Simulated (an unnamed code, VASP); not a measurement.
# SnO2 (Cassiterite): VASP beside the unnamed code, part 2 of 2

Wanted: the spread between two codes on one cell, functional and k mesh. The cell is taken from a series of runs on this material, whose earlier steps may have relaxed, scaled, displaced or heated it; both programs get it as it stands.

VASP 6.6.1 and the unnamed code.

So far: Starting point; the unnamed code: dielectric response, PBEsol.

### Step 3. VASP: dielectric response, PBEsol

Level of this step: PBEsol; plane waves and PAW (Sn_d, O) (VASP).

The same cell, functional and mesh now go to VASP, with its own data sets.

Lines of VASP's logs that name or quote its potential files are left out.

INCAR

```
SYSTEM = SnO2
PREC = Accurate
ENCUT = 520
EDIFF = 1E-08
NELM = 120
ISMEAR = 0
SIGMA = 0.01
LREAL = .FALSE.
ALGO = Normal
GGA = PS
NBANDS = 32
LORBIT = 11
LWAVE = .FALSE.
LCHARG = .FALSE.
ISIF = 2
LEPSILON = .TRUE.
LASPH = .TRUE.
GGA_COMPAT = .FALSE.
EFERMI = MIDGAP
KPAR = 2
```

POSCAR

```
SnO2
1.0
    4.7380000000      0.0000000000      0.0000000000
    0.0000000000      4.7380000000      0.0000000000
    0.0000000000      0.0000000000      3.1865000000
Sn O
2 4
Direct
    0.0000000000      0.0000000000      0.0000000000
    0.5000000000      0.5000000000      0.5000000000
    0.3071000000      0.3071000000      0.0000000000
    0.1929000000      0.8071000000      0.5000000000
    0.6929000000      0.6929000000      0.0000000000
    0.8071000000      0.1929000000      0.5000000000
```

KPOINTS

```
Automatic mesh
0
Gamma
7 7 9
0 0 0
```

Potentials, in the order of the species: Sn_d and O (PBE family, release 64).

Command:

```bash
$ mpirun -np 2 vasp_std
```

Numbers of over 12 decimals in the logs are rounded to 6 here.

The log of the run:

```text
[banner, memory and clock lines left out]
running    2 mpi-ranks, on    1 nodes
 distrk:  each k-point on    1 cores,    2 groups
 distr:  one band on    1 cores,    1 groups

 POSCAR found type information on POSCAR SnO
 POSCAR found :  2 types and       6 ions
|                                                                             |
|               ----> ADVICE to this user running VASP <----                  |
|                                                                             |
|     You enforced a specific xc type in the INCAR file but a different       |
|     [... a line on the potential file left out ...]
|     I HOPE YOU KNOW WHAT YOU ARE DOING!                                     |
|                                                                             |

 LDA part: xc-table for (Slater+PW92), standard interpolation
 POSCAR, INCAR and KPOINTS ok, starting setup
 FFT: planning ... GRIDC
 FFT: planning ... GRID_SOFT
 FFT: planning ... GRID
 WAVECAR not read
 entering main loop
       N       E                     dE             d eps       ncg     rms          rms(c)
DAV:   1     0.628485714191E+03    0.62849E+03   -0.26143E+04  3560   0.254E+03
DAV:   2     0.477370594510E+02   -0.58075E+03   -0.55887E+03  3616   0.670E+02
DAV:   3    -0.407150099181E+02   -0.88452E+02   -0.87186E+02  3632   0.217E+02
DAV:   4    -0.450235157625E+02   -0.43085E+01   -0.42908E+01  3904   0.524E+01
DAV:   5    -0.451528411661E+02   -0.12933E+00   -0.12928E+00  3960   0.933E+00    0.151E+01
DAV:   6    -0.396223341212E+02    0.55305E+01   -0.19595E+01  5264   0.672E+01    0.598E+00
DAV:   7    -0.396900767241E+02   -0.67743E-01   -0.18616E+00  3632   0.790E+00    0.322E+00
DAV:   8    -0.396480751141E+02    0.42002E-01   -0.23358E-01  4640   0.474E+00    0.698E-01
DAV:   9    -0.396356706587E+02    0.12404E-01   -0.56560E-02  5112   0.371E+00    0.129E-01
DAV:  10    -0.396360813766E+02   -0.41072E-03   -0.40993E-03  4456   0.564E-01    0.433E-02
DAV:  11    -0.396361396201E+02   -0.58244E-04   -0.17951E-04  4872   0.120E-01    0.171E-02
DAV:  12    -0.396361427123E+02   -0.30922E-05   -0.18869E-05  4200   0.301E-02    0.135E-02
DAV:  13    -0.396361393471E+02    0.33652E-05   -0.13155E-05  4592   0.545E-02    0.190E-03
DAV:  14    -0.396361394049E+02   -0.57735E-07   -0.10666E-06  4464   0.891E-03    0.110E-03
DAV:  15    -0.396361394210E+02   -0.16146E-07   -0.36158E-08  3568   0.149E-03    0.562E-04
DAV:  16    -0.396361394485E+02   -0.27535E-07   -0.60367E-09  2456   0.692E-04    0.166E-04
DAV:  17    -0.396361394628E+02   -0.14275E-07   -0.31171E-09  2408   0.442E-04    0.258E-05
DAV:  18    -0.396361394638E+02   -0.97953E-09   -0.75781E-10  2288   0.262E-04
   1 F= -.39636139E+02 E0= -.39636139E+02  d E =0.000000E+00
 Linear response reoptimize wavefunctions to high precision
DAV:   1    -0.396361394619E+02    0.18663E-08   -0.19396E-10  2440   0.143E-04
DAV:   2    -0.396361394620E+02   -0.31832E-10   -0.74677E-11  2248   0.801E-05
 Linear response G [H, r] |phi>, progress :
  Direction:   1
       N       E                     dE             d eps       ncg     rms
RMM:   1    -0.133176098175E+03   -0.13318E+03    0.13741E+03  3886   0.337E+02
RMM:   2    -0.163676755473E+03   -0.30501E+02   -0.10489E+02  5799   0.680E+01
RMM:   3    -0.164715160266E+03   -0.10384E+01   -0.68217E+00  6033   0.160E+01
RMM:   4    -0.164785316533E+03   -0.70156E-01   -0.40102E-01  6309   0.410E+00
RMM:   5    -0.164810412113E+03   -0.25096E-01   -0.98857E-02  6277   0.137E+00
RMM:   6    -0.164810450663E+03   -0.38550E-04   -0.16787E-02  6449   0.508E-01
RMM:   7    -0.164810735412E+03   -0.28475E-03   -0.40054E-03  6458   0.185E-01
RMM:   8    -0.164810715969E+03    0.19444E-04   -0.37485E-04  6608   0.693E-02
RMM:   9    -0.164810721033E+03   -0.50640E-05   -0.13643E-04  6688   0.291E-02
RMM:  10    -0.164810728016E+03   -0.69832E-05   -0.57780E-05  6846   0.129E-02
RMM:  11    -0.164810730566E+03   -0.25504E-05   -0.10484E-04  6630   0.739E-03
RMM:  12    -0.164810729286E+03    0.12800E-05   -0.88536E-05  6417   0.537E-03
RMM:  13    -0.164810728865E+03    0.42081E-06   -0.40872E-05  5895   0.475E-03
RMM:  14    -0.164810728024E+03    0.84165E-06   -0.15210E-04  5426   0.446E-03
RMM:  15    -0.164810729534E+03   -0.15099E-05   -0.55193E-05  5141   0.440E-03
RMM:  16    -0.164810729753E+03   -0.21978E-06   -0.86929E-05  4984   0.434E-03
 Linear response G [H, r] |phi>, progress :
  Direction:   2
       N       E                     dE             d eps       ncg     rms
RMM:   1    -0.131302506773E+03   -0.13130E+03    0.14812E+03  3888   0.344E+02
RMM:   2    -0.163415462520E+03   -0.32113E+02   -0.11177E+02  5776   0.700E+01
RMM:   3    -0.164487415152E+03   -0.10720E+01   -0.71597E+00  6019   0.162E+01
RMM:   4    -0.164521452096E+03   -0.34037E-01   -0.38836E-01  6305   0.413E+00
[...]
RMM:  14    -0.164544406620E+03    0.39972E-05   -0.18238E-04  5611   0.478E-03
RMM:  15    -0.164544408016E+03   -0.13960E-05   -0.25737E-05  5220   0.474E-03
RMM:  16    -0.164544402201E+03    0.58150E-05   -0.22375E-05  5145   0.468E-03
 Linear response G [H, r] |phi>, progress :
  Direction:   3
       N       E                     dE             d eps       ncg     rms
RMM:   1    -0.121589158365E+03   -0.12159E+03    0.16987E+03  3963   0.348E+02
[...]
RMM:   5    -0.721551826012E+00   -0.47699E-04   -0.30602E-04  6310   0.592E-02
RMM:   6    -0.721558893765E+00   -0.70678E-05   -0.38398E-05  6305   0.203E-02
RMM:   7    -0.721560064873E+00   -0.11711E-05   -0.81125E-06  6282   0.726E-03
RMM:   8    -0.721560363194E+00   -0.29832E-06   -0.15411E-06  6235   0.274E-03
RMM:   9    -0.721560407757E+00   -0.44563E-07   -0.27752E-07  5831   0.910E-04
RMM:  10    -0.721560410564E+00   -0.28065E-08   -0.15369E-07  4514   0.341E-04
RMM:  11    -0.721560412976E+00   -0.24121E-08   -0.26815E-07  3918   0.196E-04
RMM:  12    -0.721560413031E+00   -0.55338E-10   -0.17192E-07  3449   0.153E-04
RMM:  13    -0.721560413136E+00   -0.10497E-09   -0.18211E-07  3105   0.143E-04
RMM:  14    -0.721560413047E+00    0.88844E-10   -0.60820E-08  2943   0.140E-04
 change of polarisation eV/A/(eV/A) component  2 :    -0.065     1.443    -0.117
 dielectric tensor                  component  2 :    -0.164     4.651    -0.296
 Linear response to external field (no local field effect), progress :
  Direction:   3
       N       E                     dE             d eps       ncg     rms          rms(c)
RMM:   1    -0.286685351723E+00   -0.28669E+00    0.20858E+00  3720   0.997E+00
RMM:   2    -0.735973693003E+00   -0.44929E+00   -0.22330E-01  5862   0.213E+00
RMM:   3    -0.740811789658E+00   -0.48381E-02   -0.10426E-02  6166   0.499E-01
RMM:   4    -0.741026443794E+00   -0.21465E-03   -0.13880E-03  6177   0.157E-01
RMM:   5    -0.741067829698E+00   -0.41386E-04   -0.25197E-04  6329   0.536E-02
RMM:   6    -0.741072495925E+00   -0.46662E-05   -0.43135E-05  6183   0.177E-02
RMM:   7    -0.741073769575E+00   -0.12737E-05   -0.50185E-06  6241   0.618E-03
RMM:   8    -0.741073910199E+00   -0.14062E-06   -0.14117E-06  6043   0.224E-03
RMM:   9    -0.741073954745E+00   -0.44546E-07   -0.36211E-07  5496   0.839E-04
RMM:  10    -0.741073957765E+00   -0.30199E-08   -0.14668E-07  4330   0.338E-04
RMM:  11    -0.741073958316E+00   -0.55091E-09   -0.53019E-08  3773   0.197E-04
 change of polarisation eV/A/(eV/A) component  3 :    -0.189    -0.117     1.482
 dielectric tensor                  component  3 :    -0.479    -0.296     4.749
 Linear response to external field, progress :
  Direction:   1
       N       E                     dE             d eps       ncg     rms          rms(c)
RMM:   1    -0.216182544287E+00   -0.21618E+00    0.21756E+00  5828   0.978E+00
RMM:   2    -0.677457531263E+00   -0.46127E+00   -0.26215E-01  9535   0.219E+00    0.134E+00
RMM:   3    -0.671890709501E+00    0.55668E-02   -0.30376E-02  9825   0.892E-01    0.776E-01
RMM:   4    -0.682909057375E+00   -0.11018E-01   -0.55275E-03  9708   0.476E-01    0.310E-01
RMM:   5    -0.698272002952E+00   -0.15363E-01   -0.23554E-03  9839   0.294E-01    0.436E-02
RMM:   6    -0.698988340796E+00   -0.71634E-03   -0.32385E-04  9961   0.926E-02    0.256E-02
RMM:   7    -0.699545891628E+00   -0.55755E-03   -0.72093E-05  9680   0.375E-02    0.359E-03
RMM:   8    -0.699563677822E+00   -0.17786E-04    0.11261E-05  9966   0.114E-02    0.198E-03
RMM:   9    -0.699612250477E+00   -0.48573E-04    0.24731E-06  9813   0.421E-03    0.340E-04
RMM:  10    -0.699607632537E+00    0.46179E-05    0.10804E-05 10385   0.142E-03    0.117E-04
RMM:  11    -0.699609403146E+00   -0.17706E-05    0.42455E-06  9241   0.455E-04    0.489E-05
RMM:  12    -0.699609239427E+00    0.16372E-06    0.74528E-06  7235   0.229E-04    0.231E-05
RMM:  13    -0.699609403172E+00   -0.16374E-06    0.73310E-06  6380   0.161E-04    0.280E-06
 change of polarisation eV/A/(eV/A) component  1 :     1.322    -0.032    -0.081
 dielectric tensor                  component  1 :     4.345    -0.080    -0.204
 Linear response to external field, progress :
  Direction:   2
       N       E                     dE             d eps       ncg     rms          rms(c)
RMM:   1    -0.216182517726E+00   -0.21618E+00    0.21756E+00  5828   0.978E+00
RMM:   2    -0.677460966959E+00   -0.46128E+00   -0.26180E-01  9535   0.219E+00    0.134E+00
RMM:   3    -0.671891270338E+00    0.55697E-02   -0.30387E-02  9828   0.892E-01    0.776E-01
RMM:   4    -0.682909149994E+00   -0.11018E-01   -0.55184E-03  9705   0.476E-01    0.309E-01
RMM:   5    -0.698271860316E+00   -0.15363E-01   -0.23567E-03  9841   0.294E-01    0.436E-02
RMM:   6    -0.698987075763E+00   -0.71522E-03   -0.31475E-04  9959   0.926E-02    0.256E-02
RMM:   7    -0.699546658222E+00   -0.55958E-03   -0.80588E-05  9679   0.375E-02    0.359E-03
RMM:   8    -0.699562738555E+00   -0.16080E-04    0.18601E-05  9975   0.114E-02    0.198E-03
RMM:   9    -0.699612714304E+00   -0.49976E-04   -0.30030E-06  9813   0.418E-03    0.339E-04
RMM:  10    -0.699607362016E+00    0.53523E-05    0.12428E-05 10378   0.140E-03    0.116E-04
RMM:  11    -0.699608953628E+00   -0.15916E-05    0.76111E-06  9244   0.450E-04    0.486E-05
RMM:  12    -0.699608841847E+00    0.11178E-06    0.10190E-05  7244   0.223E-04    0.230E-05
RMM:  13    -0.699609039202E+00   -0.19735E-06    0.96686E-06  6427   0.156E-04    0.295E-06
 change of polarisation eV/A/(eV/A) component  2 :    -0.032     1.322    -0.151
 dielectric tensor                  component  2 :    -0.080     4.345    -0.382
 Linear response to external field, progress :
  Direction:   3
       N       E                     dE             d eps       ncg     rms          rms(c)
RMM:   1    -0.286685351723E+00   -0.28669E+00    0.20858E+00  3720   0.997E+00
RMM:   2    -0.735978826182E+00   -0.44929E+00   -0.22333E-01  5862   0.213E+00    0.135E+00
RMM:   3    -0.731460510149E+00    0.45183E-02   -0.17878E-02  5950   0.783E-01    0.800E-01
RMM:   4    -0.756961691112E+00   -0.25501E-01   -0.11984E-02  5999   0.679E-01    0.986E-02
RMM:   5    -0.760627416753E+00   -0.36657E-02   -0.60314E-04  6103   0.158E-01    0.294E-02
RMM:   6    -0.760694242249E+00   -0.66825E-04   -0.76721E-05  5804   0.481E-02    0.411E-03
RMM:   7    -0.760839350986E+00   -0.14511E-03   -0.11135E-05  6150   0.155E-02    0.104E-03
RMM:   8    -0.760891628214E+00   -0.52277E-04   -0.22091E-06  6334   0.442E-03    0.298E-04
RMM:   9    -0.760897595322E+00   -0.59671E-05   -0.24777E-07  6217   0.133E-03    0.115E-04
RMM:  10    -0.760892493870E+00    0.51015E-05   -0.65530E-08  6085   0.504E-04    0.493E-05
RMM:  11    -0.760892995060E+00   -0.50119E-06    0.36836E-09  4433   0.234E-04    0.568E-06
 change of polarisation eV/A/(eV/A) component  3 :    -0.188    -0.116     1.437
 dielectric tensor                  component  3 :    -0.475    -0.293     4.636
 Born effective charges drift removed
```

Parts of OUTCAR (step 3):

```text
ion  position               nearest neighbor table
   1  0.000  0.000  0.000-   4 2.05   6 2.05   4 2.05   6 2.05   5 2.06   3 2.06   2 3.71   2 3.71
                             2 3.71   2 3.71   2 3.71   2 3.71   2 3.71   2 3.71
   2  0.500  0.500  0.500-   3 2.05   5 2.05   3 2.05   5 2.05   4 2.06   6 2.06   1 3.71   1 3.71
                             1 3.71   1 3.71   1 3.71   1 3.71   1 3.71   1 3.71
   3  0.307  0.307  0.000-   2 2.05   2 2.05   1 2.06
   4  0.193  0.807  0.500-   1 2.05   1 2.05   2 2.06
   5  0.693  0.693  0.000-   2 2.05   2 2.05   1 2.06
   6  0.807  0.193  0.500-   1 2.05   1 2.05   2 2.06

  LATTYP: Found a simple tetragonal cell.
 ALAT       =     4.7380000000
 C/A-ratio  =     0.6725411566

 Subroutine GETGRP returns: Found 16 space group operations
 (whereof  8 operations were pure point group operations)

The static configuration has the point symmetry D_2h.
 The point group associated with its full space group is D_4h.

 Found     50 irreducible k-points:

   k-points           NKPTS =     50   k-points in BZ     NKDIM =     50   number of bands    NBANDS=     32

   dimension x,y,z NGX =    36 NGY =   36 NGZ =   24
   dimension x,y,z NGXF=    72 NGYF=   72 NGZF=   48

   ENCUT  =  520.0 eV  38.22 Ry    6.18 a.u.   8.81  8.81  5.92*2*pi/ulx,y,z

   NELECT =      52.0000    total number of electrons

 k-points in reciprocal lattice and weights: Automatic mesh
   0.00000000  0.00000000  0.00000000       0.002
   0.14285714  0.00000000  0.00000000       0.009
   0.28571429  0.00000000  0.00000000       0.009
   0.42857143  0.00000000  0.00000000       0.009
   0.14285714  0.14285714  0.00000000       0.009
   0.28571429  0.14285714  0.00000000       0.018
   0.42857143  0.14285714  0.00000000       0.018
   0.28571429  0.28571429  0.00000000       0.009
   0.42857143  0.28571429  0.00000000       0.018
[...]
0.42857143  0.28571429  0.44444444       0.036
   0.42857143  0.42857143  0.44444444       0.018

 average (electrostatic) potential at core
       1 -99.0982       2 -99.0982       3 -67.8208       4 -67.8208       5 -67.8208
       6 -67.8208

  Total        2.0680501      2.0680501      3.0906929      0.0000000      0.0000000      0.0000000
  in kB       46.3198992     46.3198992     69.2249097      0.0000000      0.0000000      0.0000000
  external PRESSURE =      53.9549027 kB  Pullay stress =       0.0000000 kB

  energy-cutoff  :      520.00
  volume of cell :       71.53
      direct lattice vectors                 reciprocal lattice vectors
     4.738000000  0.000000000  0.000000000     0.211059519  0.000000000  0.000000000
     0.000000000  4.738000000  0.000000000     0.000000000  0.211059519  0.000000000
     0.000000000  0.000000000  3.186500000     0.000000000  0.000000000  0.313823945

 POSITION                                       TOTAL-FORCE (eV/Angst)
 -----------------------------------------------------------------------------------
      0.00000      0.00000      0.00000         0.000000     -0.000000      0.000000
      2.36900      2.36900      1.59325         0.000000     -0.000000      0.000000
      1.45504      1.45504      0.00000        -0.161652     -0.161652      0.000000
      0.91396      3.82404      1.59325         0.161652     -0.161652      0.000000
      3.28296      3.28296      0.00000         0.161652      0.161652      0.000000
      3.82404      0.91396      1.59325        -0.161652      0.161652      0.000000
 -----------------------------------------------------------------------------------
    total drift:                               -0.000000      0.000000      0.000000

 MACROSCOPIC STATIC DIELECTRIC TENSOR (including local field effects in DFT)
 ------------------------------------------------------
           4.345335    -0.000000     0.000000
           0.000000     4.345335     0.000000
           0.000000     0.000000     4.636243
 ------------------------------------------------------

 PIEZOELECTRIC TENSOR (including local field effects)  for field in x, y, z        (C/m^2)
          XX          YY          ZZ          XY          YZ          ZX
  --------------------------------------------------------------------------------
  x     0.00000     0.00000     0.00000     0.00000     0.00000     0.00000
  y     0.00000     0.00000     0.00000     0.00000     0.00000     0.00000
  z     0.00000     0.00000     0.00000     0.00000     0.00000     0.00000

 BORN EFFECTIVE CHARGES (including local field effects) (in |e|, cummulative output)
 ---------------------------------------------------------------------------------
 ion    1
    1     4.07605     0.44760     0.00000
    2     0.44760     4.07605     0.00000
    3     0.00000     0.00000     4.46630
 ion    2
    1     4.07605    -0.44760     0.00000
    2    -0.44760     4.07605     0.00000
    3     0.00000     0.00000     4.46630
 ion    3
    1    -2.03802    -0.69816     0.00000
    2    -0.69816    -2.03802     0.00000
    3     0.00000     0.00000    -2.23315
 ion    4
    1    -2.03802     0.69816     0.00000
    2     0.69816    -2.03802     0.00000
    3     0.00000     0.00000    -2.23315
 ion    5
    1    -2.03802    -0.69816     0.00000
    2    -0.69816    -2.03802     0.00000
    3     0.00000     0.00000    -2.23315
 ion    6
    1    -2.03802     0.69816     0.00000
    2     0.69816    -2.03802     0.00000
    3     0.00000     0.00000    -2.23315
```

The dielectric response converges more slowly with the mesh than energies do, so tensor and charges may still move on a finer one.

### Step 4. Differences

Known differences besides the potentials themselves: fixed occupations in the unnamed code, narrow Gaussian smearing in VASP; the cutoff is 420 eV in the unnamed code and 520 eV in VASP; the unnamed code makes its cores anew for this functional, VASP keeps those of its PBE data sets. Total energies have different zeros and are not compared.

Both answers:

| quantity | unnamed code | VASP | difference |
| --- | --- | --- | --- |
| ε∞ xx | 4.43 | 4.35 | +1.96 % |
| ε∞ yy | 4.43 | 4.35 | +1.96 % |
| ε∞ zz | 4.76 | 4.64 | +2.61 % |

### Step 5. Outcome

* difference in ε∞ zz (dielectric response, PBEsol): 2.6 %

The difference in ε∞ zz is 2.6 % (dielectric response, PBEsol), within the 5 % picked in this series as the mark of a large difference. Such differences can come from data sets, numerical settings and the points named under the comparisons, not from the functional's error against experiment.

[Lines on the potential files, build, host, timing and source positions are cut from VASP's logs without a mark.]

[Logs are printed without paths, hosts, clocks, repeated set-up lines and the standing remarks that a program may print on its own settings, such as how far it seeks lower states.]

[Hosts, paths, dates, database ids (printed as entryN), source tags and the programs' standing remarks are cut or masked in the printed files.]

[VASP runs that did not converge can be left out without a line of their own.]
